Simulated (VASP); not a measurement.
**Band gap of CaF2 at several levels of theory**

Aim: the gap of CaF2 on one structure at many levels of theory. The starting structure is a measured crystal structure from the Crystallography Open Database. Cell and atoms stay as given. Meshes and data sets differ where the inputs say so.

Method: Kohn-Sham DFT with plane waves and PAW; LDA, PBE, r2SCAN, TB-mBJ, HSE06, PBE0 and r2SCAN-EpsX, in VASP 6.6.1.

## (1) Set-up

Symmetry: Fm-3m, No. 225, cubic system. The conventional cell has a = 5.451 Å, b = 5.451 Å, c = 5.451 Å, α = 90.00°, β = 90.00°, γ = 90.00°. Ca has 8 F at 2.36 Å nearest. Nearest to F lie 4 Ca at 2.36 Å. Farther neighbours and most contacts between anions are not listed.

Coordinates:

```cif
data_structure
_symmetry_space_group_name_H-M 'Fm-3m'
_symmetry_Int_Tables_number 225
_cell_length_a 5.4509
_cell_length_b 5.4509
_cell_length_c 5.4509
_cell_angle_alpha 90.000
_cell_angle_beta 90.000
_cell_angle_gamma 90.000
_cell_volume 161.96
loop_
_atom_site_label
_atom_site_type_symbol
_atom_site_symmetry_multiplicity
_atom_site_Wyckoff_symbol
_atom_site_fract_x
_atom_site_fract_y
_atom_site_fract_z
_atom_site_occupancy
Ca1 Ca 4 b 0.50000 0.00000 0.00000 1
F1 F 8 c 0.25000 0.25000 0.75000 1
```

## (2) Bands with LDA

LDA, the lowest rung, knows the local density alone.

The input, INCAR:

```
SYSTEM = CaF2
PREC = Accurate
ENCUT = 460
EDIFF = 1E-06
NELM = 100
ISMEAR = 0
SIGMA = 0.03
LREAL = .FALSE.
ALGO = Normal
GGA = CA
NBANDS = 25
LORBIT = 11
LWAVE = .FALSE.
LCHARG = .FALSE.
KPAR = 4
LASPH = .TRUE.
```

The input, POSCAR:

```
CaF2
1.0
    0.0000000000      2.7254750000      2.7254750000
    2.7254750000      0.0000000000      2.7254750000
    2.7254750000      2.7254750000      0.0000000000
Ca F
1 2
Direct
    0.5000000000      0.5000000000      0.5000000000
    0.7500000000      0.7500000000      0.7500000000
    0.2500000000      0.2500000000      0.2500000000
```

The input, KPOINTS:

```
Automatic mesh
0
Gamma
8 8 8
0 0 0
```

The input, KPOINTS_OPT:

```
Line mode
10
Line-mode
Reciprocal
  0.00000000   0.00000000   0.00000000 GAMMA
  0.50000000   0.00000000   0.50000000 X

  0.50000000   0.00000000   0.50000000 X
  0.50000000   0.25000000   0.75000000 W

  0.50000000   0.25000000   0.75000000 W
  0.37500000   0.37500000   0.75000000 K

  0.37500000   0.37500000   0.75000000 K
  0.00000000   0.00000000   0.00000000 GAMMA

  0.00000000   0.00000000   0.00000000 GAMMA
  0.50000000   0.50000000   0.50000000 L

  0.50000000   0.50000000   0.50000000 L
  0.62500000   0.25000000   0.62500000 U

  0.62500000   0.25000000   0.62500000 U
  0.50000000   0.25000000   0.75000000 W

  0.50000000   0.25000000   0.75000000 W
  0.50000000   0.50000000   0.50000000 L

  0.50000000   0.50000000   0.50000000 L
  0.37500000   0.37500000   0.75000000 K

  0.62500000   0.25000000   0.62500000 U
  0.50000000   0.00000000   0.50000000 X
```

PAW data sets: Ca_sv and F (LDA family, release 64).

On the command line:

```bash
$ mpirun -np 4 vasp_std
```

Output:

```text
[banner, memory and clock lines left out]
running    4 mpi-ranks, on    1 nodes
 distrk:  each k-point on    1 cores,    4 groups
 distr:  one band on    1 cores,    1 groups

 POSCAR found type information on POSCAR CaF
 POSCAR found :  2 types and       3 ions
 LDA part: xc-table for (Slater(with rela. corr.)+CA(PZ))
 , standard interpolation
 POSCAR, INCAR and KPOINTS ok, starting setup
 FFT: planning ... GRIDC
 FFT: planning ... GRID_SOFT
 FFT: planning ... GRID
 WAVECAR not read
 entering main loop
       N       E                     dE             d eps       ncg     rms          rms(c)
DAV:   1     0.186913499298E+03    0.18691E+03   -0.12018E+04  1450   0.884E+02
DAV:   2    -0.103527099074E+02   -0.19727E+03   -0.19036E+03  1657   0.279E+02
DAV:   3    -0.200339966205E+02   -0.96813E+01   -0.95914E+01  2179   0.598E+01
DAV:   4    -0.202441121686E+02   -0.21012E+00   -0.21000E+00  1700   0.592E+00
DAV:   5    -0.202457542681E+02   -0.16421E-02   -0.16419E-02  1797   0.543E-01    0.766E+00
DAV:   6    -0.190384789426E+02    0.12073E+01   -0.31897E+00  1569   0.115E+01    0.300E+00
DAV:   7    -0.189947024992E+02    0.43776E-01   -0.10524E-01  1672   0.257E+00    0.172E+00
DAV:   8    -0.189735399758E+02    0.21163E-01   -0.34909E-02  1751   0.158E+00    0.246E-01
DAV:   9    -0.189734787491E+02    0.61227E-04   -0.26911E-03  1635   0.366E-01    0.885E-02
DAV:  10    -0.189737908491E+02   -0.31210E-03   -0.42631E-04  1580   0.140E-01    0.201E-02
DAV:  11    -0.189737871961E+02    0.36530E-05   -0.58933E-05  1710   0.540E-02    0.137E-02
DAV:  12    -0.189737834763E+02    0.37198E-05   -0.10980E-05  1776   0.285E-02    0.197E-03
DAV:  13    -0.189737835561E+02   -0.79821E-07   -0.87418E-07  1215   0.754E-03
   1 F= -.18973784E+02 E0= -.18973784E+02  d E =-.988170E-16
 Start KPOINTS_OPT (optional k-point list driver)
k-point batch [1-29\100]
       N       E                     dE             ncg
DAV:   1    -0.249951039580E+04   -0.22648E+05     1450
DAV:   2    -0.821615702222E+04   -0.57166E+04     1711
DAV:   3    -0.850891659233E+04   -0.29276E+03     2141
DAV:   4    -0.851367994102E+04   -0.47633E+01     1555
DAV:   5    -0.851373465896E+04   -0.54718E-01     1634
DAV:   6    -0.851373557341E+04   -0.91445E-03     1587
DAV:   7    -0.851373559378E+04   -0.20366E-04     1616
DAV:   8    -0.851373559423E+04   -0.45013E-06     1078
[...]
k-point batch [88-100\100]
       N       E                     dE             ncg
DAV:   1     0.114551518567E+05   -0.12413E+05      650
DAV:   2     0.883827483673E+04   -0.26169E+04      793
DAV:   3     0.869932140784E+04   -0.13895E+03      954
DAV:   4     0.869814870069E+04   -0.11727E+01      677
DAV:   5     0.869813664329E+04   -0.12057E-01      744
DAV:   6     0.869813641462E+04   -0.22867E-03      695
DAV:   7     0.869813640916E+04   -0.54591E-05      744
DAV:   8     0.869813640905E+04   -0.11234E-06      423
```

Run time: 16 s. Hardware: 4 MPI ranks of AMD EPYC 7R13 (Zen 3), shared host; peak memory 0.57 GiB.

Lines that name or quote the potential files are left out of all logs, and their timing lines are given in words.

From OUTCAR (step 2):

```text
ion  position               nearest neighbor table
   1  0.500  0.500  0.500-   3 2.36   3 2.36   3 2.36   2 2.36   3 2.36   2 2.36   2 2.36   2 2.36

  LATTYP: Found a face centered cubic cell.
 ALAT       =     5.4509500000

 Subroutine GETGRP returns: Found 48 space group operations
 (whereof 48 operations were pure point group operations)

The static configuration has the point symmetry O_h .

 Found     29 irreducible k-points:

   k-points           NKPTS =     29   k-points in BZ     NKDIM =     29   number of bands    NBANDS=     25

   dimension x,y,z NGX =    28 NGY =   28 NGZ =   28
   dimension x,y,z NGXF=    56 NGYF=   56 NGZF=   56

   ENCUT  =  460.0 eV  33.81 Ry    5.81 a.u.   6.74  6.74  6.74*2*pi/ulx,y,z

   NELECT =      24.0000    total number of electrons

 k-points in reciprocal lattice and weights: Automatic mesh
   0.00000000  0.00000000  0.00000000       0.002
   0.12500000  0.00000000  0.00000000       0.016
   0.25000000  0.00000000  0.00000000       0.016
   0.37500000  0.00000000  0.00000000       0.016
   0.50000000  0.00000000  0.00000000       0.008
   0.12500000  0.12500000  0.00000000       0.012
   0.25000000  0.12500000  0.00000000       0.047
   0.37500000  0.12500000  0.00000000       0.047
   0.50000000  0.12500000  0.00000000       0.047
[...]
-0.37500000  0.50000000  0.12500000       0.023
  -0.25000000  0.50000000  0.25000000       0.012

 average (electrostatic) potential at core
       1 -45.6637       2 -76.8224       3 -76.8224

 E-fermi :  -1.1734

 k-point     1 :       0.0000    0.0000    0.0000
  band No.  band energies     occupation
    ...
      8      -3.5204      2.00000
      9      -3.5204      2.00000
     10      -1.5931      2.00000
     11      -1.5931      2.00000
     12      -1.5931      2.00000
     13       5.6121      0.00000
     14       7.7274      0.00000
     15       7.7274      0.00000
     16       9.9186      0.00000
     17       9.9186      0.00000
    ...

 k-point     2 :       0.1250    0.0000    0.0000
  band No.  band energies     occupation
    ...
      8      -3.4481      2.00000
      9      -3.3866      2.00000
     10      -1.7843      2.00000
     11      -1.6676      2.00000
     12      -1.6676      2.00000
     13       6.0186      0.00000
     14       7.7614      0.00000
     15       7.7614      0.00000
     16       9.7608      0.00000
     17       9.8747      0.00000
    ...

 k-point     3 :       0.2500    0.0000    0.0000
  band No.  band energies     occupation
    ...
      8      -3.2570      2.00000
      9      -3.0691      2.00000
     10      -2.1823      2.00000
     11      -1.8557      2.00000
     12      -1.8557      2.00000
     13       6.9395      0.00000
     14       7.8427      0.00000
     15       7.8427      0.00000
     16       9.4982      0.00000
     17       9.7738      0.00000
    ...

  Total       -1.7892554     -1.7892554     -1.7892554     -0.0000000      0.0000000      0.0000000
  in kB      -70.7988681    -70.7988681    -70.7988681     -0.0000000      0.0000000      0.0000000
  external PRESSURE =     -70.7988681 kB  Pullay stress =       0.0000000 kB

  energy-cutoff  :      460.00
  volume of cell :       40.49
      direct lattice vectors                 reciprocal lattice vectors
     0.000000000  2.725475000  2.725475000    -0.183454260  0.183454260  0.183454260
     2.725475000  0.000000000  2.725475000     0.183454260 -0.183454260  0.183454260
     2.725475000  2.725475000  0.000000000     0.183454260  0.183454260 -0.183454260

 POSITION                                       TOTAL-FORCE (eV/Angst)
 -----------------------------------------------------------------------------------
      2.72547      2.72547      2.72547        -0.000000      0.000000     -0.000000
      4.08821      4.08821      4.08821         0.000000     -0.000000      0.000000
      1.36274      1.36274      1.36274        -0.000000     -0.000000      0.000000
 -----------------------------------------------------------------------------------
    total drift:                                0.000000      0.000000      0.000000

  FREE ENERGIE OF THE ION-ELECTRON SYSTEM (eV)
  ---------------------------------------------------
  free  energy   TOTEN  =       -18.9737835561 eV

  energy  without entropy=      -18.9737835561  energy(sigma->0) =      -18.97378356

 total charge
# of ion       s       p       d       tot
------------------------------------------
    1        2.021   5.861   0.227   8.109
    2        1.734   4.365   0.000   6.099
    3        1.734   4.365   0.000   6.099
--------------------------------------------------
tot          5.490  14.592   0.227  20.308

[... 3 further parts left out ...]
```

At this level the cell is under a tension of 7.1 GPa, so at these settings it is away from equilibrium.

LDA gives a least gap of 6.943 eV, and a least direct gap of 7.205 eV.

## (3) Bands with PBE

PBE, the usual starting point, adds the gradient of the density.

INCAR, as its differences from that of step 2:

```diff
@@ -9,3 +9,3 @@
 ALGO = Normal
-GGA = CA
+GGA = PE
 NBANDS = 25
```

POSCAR is that of step 2.

KPOINTS is that of step 2.

KPOINTS_OPT is that of step 2.

PAW data sets: Ca_sv and F (PBE family, release 64).

On the command line:

```bash
$ mpirun -np 4 vasp_std
```

Output:

```text
[banner, memory and clock lines left out]
running    4 mpi-ranks, on    1 nodes
[...]
LDA part: xc-table for (Slater+PW92), standard interpolation
 POSCAR, INCAR and KPOINTS ok, starting setup
[...]
entering main loop
       N       E                     dE             d eps       ncg     rms          rms(c)
DAV:   1     0.190411120209E+03    0.19041E+03   -0.12075E+04  1450   0.886E+02
DAV:   2    -0.863629695336E+01   -0.19905E+03   -0.19215E+03  1658   0.281E+02
DAV:   3    -0.184264012110E+02   -0.97901E+01   -0.97024E+01  2251   0.601E+01
DAV:   4    -0.186221114639E+02   -0.19571E+00   -0.19561E+00  1683   0.568E+00
[...]
DAV:  11    -0.173316925032E+02   -0.21148E-05   -0.86816E-05  1734   0.655E-02    0.101E-02
DAV:  12    -0.173316946213E+02   -0.21182E-05   -0.87626E-06  1676   0.266E-02    0.259E-03
DAV:  13    -0.173316946881E+02   -0.66759E-07   -0.14074E-06  1554   0.910E-03
   1 F= -.17331695E+02 E0= -.17331695E+02  d E =-.880796E-14
 Start KPOINTS_OPT (optional k-point list driver)
k-point batch [1-29\100]
       N       E                     dE             ncg
DAV:   1    -0.228716696277E+04   -0.22436E+05     1450
DAV:   2    -0.806416734206E+04   -0.57770E+04     1702
DAV:   3    -0.835934262487E+04   -0.29518E+03     2188
DAV:   4    -0.836425131225E+04   -0.49087E+01     1564
DAV:   5    -0.836430830232E+04   -0.56990E-01     1621
DAV:   6    -0.836430924711E+04   -0.94479E-03     1621
DAV:   7    -0.836430926824E+04   -0.21126E-04     1584
DAV:   8    -0.836430926872E+04   -0.48139E-06     1044
[...]
k-point batch [88-100\100]
       N       E                     dE             ncg
DAV:   1     0.115514115827E+05   -0.12317E+05      650
DAV:   2     0.890623849733E+04   -0.26452E+04      793
DAV:   3     0.876629795281E+04   -0.13994E+03      947
DAV:   4     0.876508908890E+04   -0.12089E+01      678
DAV:   5     0.876507634962E+04   -0.12739E-01      719
DAV:   6     0.876507610724E+04   -0.24239E-03      696
DAV:   7     0.876507610147E+04   -0.57667E-05      743
DAV:   8     0.876507610135E+04   -0.11886E-06      440
```

The job ended after 18 s (4 MPI ranks; peak memory 0.63 GiB).

Parts of OUTCAR (step 3):

```text
  Total        0.3898512      0.3898512      0.3898512     -0.0000000      0.0000000     -0.0000000
  in kB       15.4259824     15.4259824     15.4259824     -0.0000000      0.0000000     -0.0000000
  external PRESSURE =      15.4259824 kB  Pullay stress =       0.0000000 kB

 POSITION                                       TOTAL-FORCE (eV/Angst)
 -----------------------------------------------------------------------------------
      2.72547      2.72547      2.72547        -0.000000      0.000000     -0.000000
      4.08821      4.08821      4.08821         0.000000      0.000000      0.000000
      1.36274      1.36274      1.36274        -0.000000     -0.000000     -0.000000
 -----------------------------------------------------------------------------------
    total drift:                                0.000000      0.000000      0.000000

  FREE ENERGIE OF THE ION-ELECTRON SYSTEM (eV)
  ---------------------------------------------------
  free  energy   TOTEN  =       -17.3316946881 eV

  energy  without entropy=      -17.3316946881  energy(sigma->0) =      -17.33169469

[... 2 parts as in an earlier step ...]

[... 1 further part left out ...]
[key lines of the parts left out:]
E-fermi :  -0.7968
```

PBE gives a least gap of 7.318 eV, and a least direct gap of 7.576 eV. The least gap is +0.375 eV from that of LDA.

## (4) Bands with r2SCAN

r2SCAN adds the kinetic-energy density, costs more than a GGA and is run with LASPH.

INCAR, as its differences from that of step 3:

```diff
@@ -9,3 +9,4 @@
 ALGO = Normal
-GGA = PE
+METAGGA = R2SCAN
+LASPH = .TRUE.
 NBANDS = 25
@@ -15,2 +16 @@
 KPAR = 4
-LASPH = .TRUE.
```

POSCAR is that of step 3.

KPOINTS is that of step 3.

KPOINTS_OPT is that of step 3.

On the command line:

```bash
$ mpirun -np 4 vasp_std
```

Output:

```text
[banner, memory and clock lines left out]
running    4 mpi-ranks, on    1 nodes
[...]
|                                                                             |
|               ----> ADVICE to this user running VASP <----                  |
|                                                                             |
|     You enforced a specific xc type in the INCAR file but a different       |
|     [... a line on the potential file left out ...]
|     I HOPE YOU KNOW WHAT YOU ARE DOING!                                     |
|                                                                             |

 LDA part: xc-table for (None), standard interpolation
 POSCAR, INCAR and KPOINTS ok, starting setup
[...]
entering main loop
       N       E                     dE             d eps       ncg     rms          rms(c)
DAV:   1     0.181595930358E+03    0.18160E+03   -0.12334E+04  1458   0.907E+02
DAV:   2    -0.232232401428E+02   -0.20482E+03   -0.19779E+03  1675   0.289E+02
[...]
DAV:  13    -0.259586333607E+02    0.69573E-05   -0.24562E-05  1532   0.319E-02    0.270E-03
DAV:  14    -0.259586331115E+02    0.24919E-06   -0.37713E-07  1230   0.499E-03
   1 F= -.25958633E+02 E0= -.25958633E+02  d E =-.130755E-23
 Start KPOINTS_OPT (optional k-point list driver)
k-point batch [1-29\100]
       N       E                     dE             ncg
DAV:   1    -0.272275287076E+04   -0.22871E+05     1450
DAV:   2    -0.872253937273E+04   -0.59998E+04     1694
DAV:   3    -0.901978798244E+04   -0.29725E+03     2159
DAV:   4    -0.902478458923E+04   -0.49966E+01     1580
DAV:   5    -0.902484559849E+04   -0.61009E-01     1629
DAV:   6    -0.902484668395E+04   -0.10855E-02     1593
DAV:   7    -0.902484671019E+04   -0.26246E-04     1607
DAV:   8    -0.902484671083E+04   -0.64115E-06     1056
[...]
k-point batch [88-100\100]
       N       E                     dE             ncg
DAV:   1     0.113560360735E+05   -0.12512E+05      650
DAV:   2     0.861081183919E+04   -0.27452E+04      807
DAV:   3     0.847010174299E+04   -0.14071E+03      945
DAV:   4     0.846893869270E+04   -0.11631E+01      679
DAV:   5     0.846892557410E+04   -0.13119E-01      743
DAV:   6     0.846892531582E+04   -0.25828E-03      686
DAV:   7     0.846892530932E+04   -0.65040E-05      743
DAV:   8     0.846892530917E+04   -0.14599E-06      438
```

It took 67 s on 4 MPI ranks; peak memory 0.64 GiB.

From OUTCAR (step 4):

```text
  Total       -0.3633757     -0.3633757     -0.3633757     -0.0000000      0.0000000     -0.0000000
  in kB      -14.3783760    -14.3783760    -14.3783760     -0.0000000      0.0000000     -0.0000000
  external PRESSURE =     -14.3783760 kB  Pullay stress =       0.0000000 kB

 POSITION                                       TOTAL-FORCE (eV/Angst)
 -----------------------------------------------------------------------------------
      2.72547      2.72547      2.72547        -0.000000     -0.000000      0.000000
      4.08821      4.08821      4.08821         0.000000      0.000000      0.000000
      1.36274      1.36274      1.36274        -0.000000      0.000000     -0.000000
 -----------------------------------------------------------------------------------
    total drift:                                0.000000      0.000000      0.000000

  FREE ENERGIE OF THE ION-ELECTRON SYSTEM (eV)
  ---------------------------------------------------
  free  energy   TOTEN  =       -25.9586331115 eV

  energy  without entropy=      -25.9586331115  energy(sigma->0) =      -25.95863311

[... 2 parts as in an earlier step ...]

[... 1 further part left out ...]
[key lines of the parts left out:]
E-fermi :  -1.3100
```

r2SCAN gives a least gap of 7.985 eV, and a least direct gap of 8.244 eV. The least gap is +1.042 eV from that of LDA.

(Continued in part 2 of 2.)

[Lines on the potential files, build, host, timing and source positions are cut from VASP's logs without a mark.]

[Logs are printed without paths, hosts, clocks, repeated set-up lines and the standing remarks that a program may print on its own settings, such as how far it seeks lower states.]

[Hosts, paths, dates, database ids (printed as entryN), source tags and the programs' standing remarks are cut or masked in the printed files.]
